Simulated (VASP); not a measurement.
# GW-BSE spectrum of GaAs

Wanted: the lowest vertical excitons of GaAs and its absorption. The cell is of the wurtzite type, one of the forms listed for this formula. The start is a computed cell from the Materials Project.

Main program and level: VASP 6.6.1; LDA; plane waves and PAW (As, Ga_d), in the first sound run; inputs show where later runs differ.

## Step 1: Set-up

Symmetry: P6_3mc, No. 186, hexagonal system. The conventional cell has a = 3.994 Å, b = 3.994 Å, c = 6.586 Å, α = 90.00°, β = 90.00°, γ = 120.00°. Nearest to As lie 4 Ga at 2.45 to 2.46 Å. Ga has 4 As at 2.45 to 2.46 Å nearest. Farther neighbours are not listed.

## Step 2: Relaxation

The atoms are relaxed first inside the given cell, which is kept (ISIF = 2), since band edges depend on the positions.

The input, INCAR:

```
SYSTEM = GaAs
PREC = Accurate
ENCUT = 400
EDIFF = 1E-06
NELM = 100
ISMEAR = 0
SIGMA = 0.05
LREAL = .FALSE.
ALGO = Normal
GGA = CA
NBANDS = 24
LWAVE = .FALSE.
LCHARG = .FALSE.
KPAR = 8
IBRION = 2
NSW = 60
ISIF = 2
EDIFFG = -0.01
```

The input, POSCAR:

```
GaAs
1.0
    3.9935904432      0.0000000000      0.0000000000
   -1.9967952216      3.4585507761      0.0000000000
    0.0000000000      0.0000000000      6.5861091900
As Ga
2 2
Direct
    0.6666666667      0.3333333333      0.8740159000
    0.3333333333      0.6666666667      0.3740159000
    0.6666666667      0.3333333333      0.4999841000
    0.3333333333      0.6666666667      0.9999841000
```

The input, KPOINTS:

```
Automatic mesh
0
Gamma
6 6 3
0 0 0
```

Potentials, in the order of the species: As and Ga_d (PBE family, release 64).

Launch:

```console
mpirun -np 8 vasp_std
```

Log:

```text
[banner, memory and clock lines left out]
running    8 mpi-ranks, on    1 nodes
 distrk:  each k-point on    1 cores,    8 groups
 distr:  one band on    1 cores,    1 groups

 POSCAR found type information on POSCAR AsGa
 POSCAR found :  2 types and       4 ions
|                                                                             |
|           W    W    AA    RRRRR   N    N  II  N    N   GGGG   !!!           |
|           W    W   A  A   R    R  NN   N  II  NN   N  G    G  !!!           |
|           W    W  A    A  R    R  N N  N  II  N N  N  G       !!!           |
|           W WW W  AAAAAA  RRRRR   N  N N  II  N  N N  G  GGG   !            |
|           WW  WW  A    A  R   R   N   NN  II  N   NN  G    G                |
|           W    W  A    A  R    R  N    N  II  N    N   GGGG   !!!           |
|                                                                             |
|     For optimal performance we recommend to set                             |
|       NCORE = 2 up to number-of-cores-per-socket                            |
|     NCORE specifies how many cores store one orbital (NPAR=cpu/NCORE).      |
|     This setting can greatly improve the performance of VASP for DFT.       |
|     The default, NCORE=1 might be grossly inefficient on modern             |
|     multi-core architectures or massively parallel machines. Do your        |
|     Unfortunately you need to use the default for GW and RPA                |
|     calculations (for HF NCORE is supported but not extensively tested      |
|     yet).                                                                   |
|                                                                             |

|                                                                             |
|               ----> ADVICE to this user running VASP <----                  |
|                                                                             |
|     You enforced a specific xc type in the INCAR file but a different       |
|     [... a line on the potential file left out ...]
|     I HOPE YOU KNOW WHAT YOU ARE DOING!                                     |
|                                                                             |

 LDA part: xc-table for (Slater(with rela. corr.)+CA(PZ))
 , standard interpolation
 POSCAR, INCAR and KPOINTS ok, starting setup
 FFT: planning ... GRIDC
 FFT: planning ... GRID_SOFT
 FFT: planning ... GRID
 WAVECAR not read
 entering main loop
       N       E                     dE             d eps       ncg     rms          rms(c)
DAV:   1     0.213223400229E+03    0.21322E+03   -0.15127E+04   680   0.179E+03
DAV:   2     0.355588282610E+01   -0.20967E+03   -0.20414E+03   736   0.411E+02
DAV:   3    -0.192037443054E+02   -0.22760E+02   -0.22591E+02   840   0.114E+02
DAV:   4    -0.197771638541E+02   -0.57342E+00   -0.57301E+00   800   0.206E+01
DAV:   5    -0.197884021804E+02   -0.11238E-01   -0.11237E-01   848   0.256E+00    0.416E+00
DAV:   6    -0.193620094392E+02    0.42639E+00   -0.74049E-01   976   0.135E+01    0.230E+00
DAV:   7    -0.192802515112E+02    0.81758E-01   -0.28321E-01   808   0.327E+00    0.728E-01
DAV:   8    -0.192745494227E+02    0.57021E-02   -0.44930E-02   824   0.272E+00    0.181E-01
DAV:   9    -0.192742997766E+02    0.24965E-03   -0.48691E-03   872   0.118E+00    0.665E-02
DAV:  10    -0.192742890397E+02    0.10737E-04   -0.52607E-04   824   0.229E-01    0.274E-02
DAV:  11    -0.192743111890E+02   -0.22149E-04   -0.86707E-05   984   0.865E-02    0.108E-02
DAV:  12    -0.192743078012E+02    0.33878E-05   -0.18286E-05   840   0.437E-02    0.673E-03
DAV:  13    -0.192743081354E+02   -0.33420E-06   -0.55289E-06   696   0.901E-03
   1 F= -.19274308E+02 E0= -.19274308E+02  d E =-.192743E+02
 curvature:   0.00 expect dE= 0.000E+00 dE for cont linesearch  0.000E+00
 trial: gam= 0.00000 g(F)=  0.385E-05 g(S)=  0.000E+00 ort = 0.000E+00 (trialstep = 0.100E+01)
 search vector abs. value=  0.385E-05
 reached required accuracy - stopping structural energy minimisation
```

Run time: 7.2 s. Hardware: 8 MPI ranks of Intel Xeon Platinum 8375C at 2.90GHz (Ice Lake), shared host; peak memory 1.3 GiB; 49 s of CPU time.

The logs omit lines about the potential files and the build; timing stands in the text.

From OUTCAR (step 2):

```text
ion  position               nearest neighbor table
   1  0.667  0.333  0.874-   4 2.45   4 2.45   4 2.45   3 2.46
   2  0.333  0.667  0.374-   3 2.45   3 2.45   3 2.45   4 2.46
   3  0.667  0.333  0.500-   2 2.45   2 2.45   2 2.45   1 2.46
   4  0.333  0.667  1.000-   1 2.45   1 2.45   1 2.45   2 2.46

  LATTYP: Found a hexagonal cell.
 ALAT       =     3.9935904432
 C/A-ratio  =     1.6491699096

 Subroutine GETGRP returns: Found 12 space group operations
 (whereof  6 operations were pure point group operations)

The static configuration has the point symmetry C_3v.
 The point group associated with its full space group is C_6v.

 Found     14 irreducible k-points:

   k-points           NKPTS =     14   k-points in BZ     NKDIM =     14   number of bands    NBANDS=     24

   dimension x,y,z NGX =    28 NGY =   28 NGZ =   48
   dimension x,y,z NGXF=    56 NGYF=   56 NGZF=   96

   ENCUT  =  400.0 eV  29.40 Ry    5.42 a.u.   6.51  6.51 10.74*2*pi/ulx,y,z

   NELECT =      36.0000    total number of electrons

 k-points in reciprocal lattice and weights: Automatic mesh
   0.00000000  0.00000000  0.00000000       0.009
   0.16666667  0.00000000  0.00000000       0.056
   0.33333333  0.00000000  0.00000000       0.056
   0.50000000  0.00000000  0.00000000       0.028
   0.16666667  0.16666667  0.00000000       0.056
   0.33333333  0.16666667  0.00000000       0.111
   0.33333333  0.33333333  0.00000000       0.019
   0.00000000  0.00000000  0.33333333       0.019
   0.16666667  0.00000000  0.33333333       0.111
[...]
0.33333333  0.16666667  0.33333333       0.222
   0.33333333  0.33333333  0.33333333       0.037

 average (electrostatic) potential at core
       1 -50.1854       2 -50.1854       3 -66.1186       4 -66.1186

 E-fermi :   3.8331

 k-point     1 :       0.0000    0.0000    0.0000
  band No.  band energies     occupation
    ...
     14       2.4266      2.00000
     15       2.4266      2.00000
     16       3.4946      2.00000
     17       3.6844      1.99997
     18       3.6844      1.99997
     19       3.9760      0.00005
     20       4.2499      0.00000
     21       7.0918      0.00000
     22       7.0918      0.00000
     23       7.4545      0.00000
    ...

 k-point     2 :       0.1667    0.0000    0.0000
  band No.  band energies     occupation
    ...
     14       0.6129      2.00000
     15       1.3076      2.00000
     16       1.9278      2.00000
     17       3.1069      2.00000
     18       3.3192      2.00000
     19       5.3594      0.00000
     20       5.6391      0.00000
     21       7.2167      0.00000
     22       7.6767      0.00000
     23       7.8377      0.00000
    ...

 k-point     3 :       0.3333    0.0000    0.0000
  band No.  band energies     occupation
    ...
     14      -1.0432      2.00000
     15      -0.5968      2.00000
     16       1.2218      2.00000
     17       2.0195      2.00000
     18       2.7074      2.00000
     19       5.0919      0.00000
     20       5.9403      0.00000
     21       7.5621      0.00000
     22       8.1806      0.00000
     23       8.3144      0.00000
    ...

  Total       -1.2411212     -1.2411212     -1.3226243      0.0000000      0.0000000      0.0000000
  in kB      -21.8593965    -21.8593965    -23.2948801      0.0000000      0.0000000      0.0000000
  external PRESSURE =     -22.3378910 kB  Pullay stress =       0.0000000 kB

  energy-cutoff  :      400.00
  volume of cell :       90.97
      direct lattice vectors                 reciprocal lattice vectors
     3.993590443  0.000000000  0.000000000     0.250401240  0.144569223  0.000000000
    -1.996795222  3.458550776  0.000000000     0.000000000  0.289138447  0.000000000
     0.000000000  0.000000000  6.586109190     0.000000000  0.000000000  0.151834713

 POSITION                                       TOTAL-FORCE (eV/Angst)
 -----------------------------------------------------------------------------------
      1.99680      1.15285      5.75636         0.000000      0.000000     -0.004465
     -0.00000      2.30570      2.46331         0.000000      0.000000     -0.004465
      1.99680      1.15285      3.29295        -0.000000      0.000000      0.004465
     -0.00000      2.30570      6.58600        -0.000000     -0.000000      0.004465
 -----------------------------------------------------------------------------------
    total drift:                               -0.000000     -0.000000      0.000255

  FREE ENERGIE OF THE ION-ELECTRON SYSTEM (eV)
  ---------------------------------------------------
  free  energy   TOTEN  =       -19.2743081354 eV

  energy  without entropy=      -19.2743079859  energy(sigma->0) =      -19.27430806

 reached required accuracy - stopping structural energy minimisation

[... 3 further parts left out ...]
```

The PAW data sets were made with PBE, though LDA sets exist; this is a small mismatch. The run keeps the 12 symmetry operations of its start, so it cannot find a distortion of lower symmetry.

Hardly anything moved in the relaxation; the energy changed by under 0.2 meV an atom.

Numbers from this step:

```
free energy (TOTEN) : -19.27 eV
Fermi energy        : 3.833 eV
pressure            : -2.234 GPa
```

At LDA, with these data sets, the largest force is down to 0.0045 eV/Å.

[end of part 1 of 4]

[Lines on the potential files, build, host, timing and source positions are cut from VASP's logs without a mark.]

[Logs are printed without paths, hosts, clocks, repeated set-up lines and the standing remarks that a program may print on its own settings, such as how far it seeks lower states.]

[Hosts, paths, dates, database ids (printed as entryN), source tags and the programs' standing remarks are cut or masked in the printed files.]

[Pressures printed for these runs are not shown converged in the cutoff: they can be off by several GPa and have the wrong sign.]

[In band tables of VASP the shares of atoms and orbitals are scaled to a sum of 1 inside the atoms' spheres.]
